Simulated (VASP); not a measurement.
# La3In (Pm-3m) in VASP: notebook, part 2 of 2

VASP 6.6.1. Earlier steps stand in the parts before.

## 4. Single point, r2SCAN

This run uses another cell than the first one, of 32.02 Å³/atom.

POSCAR reads:

```
La3In
1.0
    5.0409374799      0.0000000000      0.0000000000
    0.0000000000      5.0409374799      0.0000000000
    0.0000000000      0.0000000000      5.0409374799
La In
3 1
Direct
    0.0000000000      0.5000000000      0.5000000000
    0.5000000000      0.0000000000      0.5000000000
    0.5000000000      0.5000000000      0.0000000000
    0.0000000000      0.0000000000      0.0000000000
```

INCAR.step1 reads:

```
PREC = Accurate ; ENCUT = 520
ISMEAR = 1 ; SIGMA = 0.1
LREAL = F ; LASPH = T
NELM = 60 ; NBANDS = 31
GGA = PE ; ALGO = Normal
EDIFF = 1E-4 ; LWAVE = T
LCHARG = F
```

INCAR.step2 reads:

```
PREC = Accurate ; ENCUT = 520
EDIFF = 1E-6 ; ISMEAR = 1
SIGMA = 0.1 ; LREAL = F
LASPH = T ; NELM = 60
ALGO = Normal ; ISIF = 2
LWAVE = F ; LCHARG = F
METAGGA = R2SCAN ; LMIXTAU = T
NBANDS = 31 ; ISTART = 1
```

KPOINTS reads:

```
Automatic mesh
0
Gamma
  5 5 5
```

Potentials or basis: VASP PAW PBE potentials, release 64 (La, In_d).

The run is started by

```console
> cat potpaw_PBE.64/La/POTCAR potpaw_PBE.64/In_d/POTCAR > POTCAR
> cp INCAR.step1 INCAR
> mpirun -np 1 vasp_std > vasp.out
> cp INCAR.step2 INCAR
> mpirun -np 1 vasp_std > vasp.out
```

OUTCAR:

```text
PREC = Accurate
   ENCUT = 520
   EDIFF = 1E-6
   ISMEAR = 1
   LREAL = F
   LASPH = T
   NELM = 60
   ISIF = 2
   METAGGA = R2SCAN
   ISTART = 1

 ion  position               nearest neighbor table
   1  0.000  0.500  0.500-   2 3.56   3 3.56   4 3.56   3 3.56   4 3.56   2 3.56   4 3.56   4 3.56
                             2 3.56   3 3.56   3 3.56   2 3.56
   2  0.500  0.000  0.500-   1 3.56   3 3.56   4 3.56   3 3.56   4 3.56   1 3.56   3 3.56   3 3.56
                             1 3.56   4 3.56   4 3.56   1 3.56
   3  0.500  0.500  0.000-   1 3.56   2 3.56   4 3.56   1 3.56   2 3.56   2 3.56   4 3.56   2 3.56
                             1 3.56   4 3.56   1 3.56   4 3.56
   4  0.000  0.000  0.000-   1 3.56   2 3.56   3 3.56   1 3.56   2 3.56   1 3.56   3 3.56   1 3.56
                             2 3.56   3 3.56   2 3.56   3 3.56

  LATTYP: Found a simple cubic cell.
 ALAT       =     5.0409374799

  Lattice vectors:

 A1 = (   5.0409374799,   0.0000000000,   0.0000000000)
 A2 = (   0.0000000000,   5.0409374799,   0.0000000000)
 A3 = (   0.0000000000,   0.0000000000,   5.0409374799)

Analysis of symmetry for initial positions (statically):
=====================================================================
 Subroutine PRICEL returns:
 Original cell was already a primitive cell.

 Routine SETGRP: Setting up the symmetry group for a
 simple cubic supercell.

 Subroutine GETGRP returns: Found 48 space group operations
 (whereof 48 operations were pure point group operations)
 out of a pool of 48 trial point group operations.

The static configuration has the point symmetry O_h .

Analysis of symmetry for dynamics (positions and initial velocities):
=====================================================================
 Subroutine PRICEL returns:
 Original cell was already a primitive cell.

[... 112 lines left out ...]
   EFERMI_NEDOS =   21; number of points for ismear=-14 and -15
   IALGO  =     38    algorithm
   IMIX   =      4    mixing-type and parameters
     AMIX     =   0.40;   BMIX     =  1.00
     AMIX_MAG =   1.60;   BMIX_MAG =  1.00
  volume/ion in A,a.u.               =      32.02       216.11
  Fermi-wavevector in a.u.,A,eV,Ry     =   1.163633  2.198948 18.422865  1.354042
  Thomas-Fermi vector in A             =   2.300181
   LORBIT       =      0    0 simple, 1 ext, 2 COOP (PROOUT), +10 PAW based schemes
   METAGGA = R2SCAN    functional components
   LHFCALC =     F    Hartree Fock is set to
   AEXX    =    0.0000 exact exchange contribution
   IVDW    =     0    specifies the selected vdW correction
   LEPSILON=     F    determine dielectric tensor
   LRPA    =     F    only Hartree local field effects (RPA)
 non-spin polarized calculation
 Methfessel and Paxton  Order N= 1 SIGMA  =   0.10
  energy-cutoff  :      520.00
  volume of cell :      128.10
 maximum number of plane-waves:      3482
 NGX is ok and might be reduce to    40
   NGX = 19   NGY = 19   NGZ = 19

 number of electron      46.0000008 magnetization

 Free energy of the ion-electron system (eV)
  ---------------------------------------------------
  ext. energy  EPLUGINS =         0.00000000
  ---------------------------------------------------
  free energy    TOTEN  =      -113.34725720 eV

  energy without entropy =     -113.34250119  energy(sigma->0) =     -113.34567186

 E-fermi :   8.5205     XC(G=0): -10.6976

 val. band max:        8.5112315631   @ k =   0.4000   0.4000   0.4000
 cond. band min:       8.5590804259   @ k =   0.4000   0.2000   0.2000
 fundamental gap:      0.0478488628
 Fermi energy:         8.5205275822

 k-point     1 :       0.0000    0.0000    0.0000
  band No.  band energies     occupation
      1     -25.6230      2.00000
      2     -25.2592      2.00000
      3     -25.2592      2.00000
      4      -9.4905      2.00000
      5      -9.4905      2.00000
      6      -9.4905      2.00000
[... 329 lines left out ...]
     30      10.5294      0.00000
     31      10.5840      0.00000

------------------------ aborting loop because EDIFF is reached ----------------------------------------

  FORCE on cell =-STRESS in cart. coord.  units (eV):
  Direction    XX          YY          ZZ          XY          YZ          ZX
  --------------------------------------------------------------------------------------
  -------------------------------------------------------------------------------------
  Total        0.7465337      0.7465337      0.7465337     -0.0000000      0.0000000     -0.0000000
  in kB        9.3374025      9.3374025      9.3374025     -0.0000000      0.0000000     -0.0000000
  external PRESSURE =       9.3374025 kB  Pullay stress =       0.0000000 kB

 VOLUME and BASIS-vectors are now :
 -----------------------------------------------------------------------------
  energy-cutoff  :      520.00
  volume of cell :      128.10
      direct lattice vectors                 reciprocal lattice vectors
     5.040937480  0.000000000  0.000000000     0.198375799  0.000000000  0.000000000
     0.000000000  5.040937480  0.000000000     0.000000000  0.198375799  0.000000000
     0.000000000  0.000000000  5.040937480     0.000000000  0.000000000  0.198375799

 POSITION                                       TOTAL-FORCE (eV/Angst)
 -----------------------------------------------------------------------------------
      0.00000      2.52047      2.52047         0.000000      0.000000      0.000000
      2.52047      0.00000      2.52047         0.000000      0.000000      0.000000
      2.52047      2.52047      0.00000         0.000000      0.000000      0.000000
      0.00000      0.00000      0.00000         0.000000      0.000000      0.000000
 -----------------------------------------------------------------------------------
    total drift:                                0.000000     -0.000000     -0.000000

  FREE ENERGIE OF THE ION-ELECTRON SYSTEM (eV)
  ---------------------------------------------------
  free  energy   TOTEN  =      -113.3472571972 eV

  energy  without entropy=     -113.3425011920  energy(sigma->0) =     -113.34567186
```

OSZICAR.step1:

```text
N       E                     dE             d eps       ncg     rms          rms(c)
DAV:   1     0.570219461795E+03    0.57022E+03   -0.16474E+04   620   0.213E+03
DAV:   2     0.999298597111E+02   -0.47029E+03   -0.45653E+03   932   0.426E+02
DAV:   3    -0.393014456815E+01   -0.10386E+03   -0.10131E+03   907   0.246E+02
DAV:   4    -0.167103187974E+02   -0.12780E+02   -0.12334E+02  1168   0.862E+01
DAV:   5    -0.183682209476E+02   -0.16579E+01   -0.16379E+01  1224   0.307E+01    0.630E+00
DAV:   6    -0.183902458797E+02   -0.22025E-01   -0.32506E+00  1080   0.139E+01    0.285E+00
DAV:   7    -0.184219722249E+02   -0.31726E-01   -0.62562E-01  1224   0.679E+00    0.103E+00
DAV:   8    -0.184284916549E+02   -0.65194E-02   -0.11182E-01  1161   0.269E+00    0.196E-01
DAV:   9    -0.184293714626E+02   -0.87981E-03   -0.17164E-02  1224   0.112E+00    0.952E-02
DAV:  10    -0.184295805873E+02   -0.20912E-03   -0.36524E-03  1161   0.521E-01    0.449E-02
DAV:  11    -0.184296589269E+02   -0.78340E-04   -0.61808E-04   792   0.199E-01
   1 F= -.18429659E+02 E0= -.18428017E+02  d E =-.492439E-02
```

Wall time 2 min (1 thread of Intel Xeon 6975P-C (Granite Rapids), shared host); peak memory 0.28 GiB.

What came out:

```
Free energy            : -113.3473 eV
Pressure               : 0.9 GPa
Band gap on the k mesh : zero (bands 23 and 24 overlap by 1.13 eV)
```

Caveat: the PAW data sets were made with another functional, which shifts forces and pressure a little; spin-orbit coupling is left out, which moves the levels of the heavy elements.

## 5. Single point, r2SCAN

This run uses another cell than the first one, of 33.36 Å³/atom.

POSCAR reads:

```
La3In
1.0
    5.1100000000      0.0000000000      0.0000000000
    0.0000000000      5.1100000000      0.0000000000
    0.0000000000      0.0000000000      5.1100000000
La In
3 1
Direct
    0.0000000000      0.5000000000      0.5000000000
    0.5000000000      0.0000000000      0.5000000000
    0.5000000000      0.5000000000      0.0000000000
    0.0000000000      0.0000000000      0.0000000000
```

INCAR.step1 reads:

```
SYSTEM = La3In
ALGO = Normal
EDIFF = 1E-4
ENCUT = 520
GGA = PE
ISMEAR = 1
LASPH = .TRUE.
LCHARG = .FALSE.
LREAL = .FALSE.
LWAVE = .TRUE.
NBANDS = 31
NELM = 80
PREC = Accurate
SIGMA = 0.1
```

INCAR.step2 reads:

```
SYSTEM = La3In
ALGO = Normal
EDIFF = 1E-6
ENCUT = 520
ISIF = 2
ISMEAR = 1
ISTART = 1
LASPH = .TRUE.
LCHARG = .FALSE.
LMIXTAU = .TRUE.
LREAL = .FALSE.
LWAVE = .FALSE.
METAGGA = R2SCAN
NBANDS = 31
NELM = 80
PREC = Accurate
SIGMA = 0.1
```

KPOINTS reads:

```
k-points
0
G
  5 5 5
  0 0 0
```

The run is started by

```console
> cat potpaw_PBE.64/La/POTCAR potpaw_PBE.64/In_d/POTCAR > POTCAR
> cp INCAR.step1 INCAR
> mpirun -np 1 vasp_std > vasp.out
> cp INCAR.step2 INCAR
> mpirun -np 1 vasp_std > vasp.out
```

Wall time 2.2 min (1 thread of Intel Xeon 6975P-C (Granite Rapids), shared host); peak memory 0.28 GiB.

Results (log left out):

| Item | Value |
| --- | --- |
| Free energy | -113.3523 eV |
| Pressure | -0.7 GPa |
| Band gap on the k mesh | zero (bands 23 and 24 overlap by 1.08 eV) |

Levels at points of the mesh, in eV from the Fermi level:
```
           k point  band 20  band 21  band 22  band 23  band 24  band 25  band 26  band 27
(0.00, 0.00, 0.00)    -0.88    -0.88    -0.88    -0.84    -0.84     0.78     0.78     0.78
```

Caveat: the PAW data sets were made with another functional, which shifts forces and pressure a little; spin-orbit coupling is left out, which moves the levels of the heavy elements.

## 6. Single point, r2SCAN

This run uses another cell than the first one, of 34.69 Å³/atom.

POSCAR reads:

```
La3In
1.0
    5.1772445535      0.0000000000      0.0000000000
    0.0000000000      5.1772445535      0.0000000000
    0.0000000000      0.0000000000      5.1772445535
La In
3 1
Direct
    0.0000000000      0.5000000000      0.5000000000
    0.5000000000      0.0000000000      0.5000000000
    0.5000000000      0.5000000000      0.0000000000
    0.0000000000      0.0000000000      0.0000000000
```

INCAR.step1 reads:

```
SYSTEM = La3In
  ALGO = Normal
  EDIFF = 1E-4
  ENCUT = 520
  GGA = PE
  ISMEAR = 1
  LASPH = .TRUE.
  LCHARG = .FALSE.
  LREAL = .FALSE.
  LWAVE = .TRUE.
  NBANDS = 31
  NELM = 80
  PREC = Accurate
  SIGMA = 0.1
```

INCAR.step2 reads:

```
SYSTEM = La3In
  ALGO = Normal
  EDIFF = 1E-7
  ENCUT = 520
  ISIF = 2
  ISMEAR = 1
  ISTART = 1
  LASPH = .TRUE.
  LCHARG = .TRUE.
  LELF = .TRUE.
  LMIXTAU = .TRUE.
  LREAL = .FALSE.
  LVHAR = .TRUE.
  LWAVE = .FALSE.
  METAGGA = R2SCAN
  NBANDS = 31
  NELM = 80
  PREC = Accurate
  SIGMA = 0.1
```

KPOINTS is that of step 5.

Potentials or basis: VASP PAW PBE potentials, release 64 (La, In_d).

The run is started by

```console
> cat potpaw_PBE.64/La/POTCAR potpaw_PBE.64/In_d/POTCAR > POTCAR
> cp INCAR.step1 INCAR
> mpirun -np 1 vasp_std > vasp.out
> cp INCAR.step2 INCAR
> mpirun -np 1 vasp_std > vasp.out
```

Run time: 3 min. Hardware: 1 thread of Intel Xeon 6975P-C (Granite Rapids), shared host; peak memory 0.29 GiB.

It converged, with:

* Free energy: -113.3074 eV
* Pressure: -2.0 GPa
* Band gap on the k mesh: zero (bands 23 and 24 overlap by 1.03 eV)

Levels at points of the mesh, in eV from the Fermi level:
```csv
k point,band 19,band 20,band 21,band 22,band 23,band 24,band 25,band 26,band 27,band 28
"(0.00, 0.00, 0.00)",-2.75,-0.81,-0.81,-0.81,-0.78,-0.78,0.75,0.75,0.75,1.60
```

Caveat: the PAW data sets were made with another functional, which shifts forces and pressure a little; spin-orbit coupling is left out, which moves the levels of the heavy elements.

## 7. The runs side by side

```csv
cell,gap on the mesh (eV),pressure (GPa)
"a = 4.897 Å, 4 atoms",none,5.3
"a = 4.970 Å, 4 atoms",none,2.9
"a = 5.041 Å, 4 atoms",none,0.9
"a = 5.110 Å, 4 atoms",none,-0.7
"a = 5.177 Å, 4 atoms",none,-2.0
```

Alike in all rows: task single point; level r2SCAN; potentials or basis VASP PAW PBE potentials, release 64 (La, In_d); no spin polarisation; k mesh 5 × 5 × 5; cutoff (eV) 520; smearing methfessel-paxton 0.1 eV.

Caveats: the PAW data sets were made with another functional, which shifts forces and pressure a little; spin-orbit coupling is left out, which moves the levels of the heavy elements; the cell stands under pressure (at least some runs).

Total energies depend on the potentials used, so only differences within one code and one set of settings carry meaning.

The gap in the log of VASP goes by the Fermi energy; the results here count the filled bands.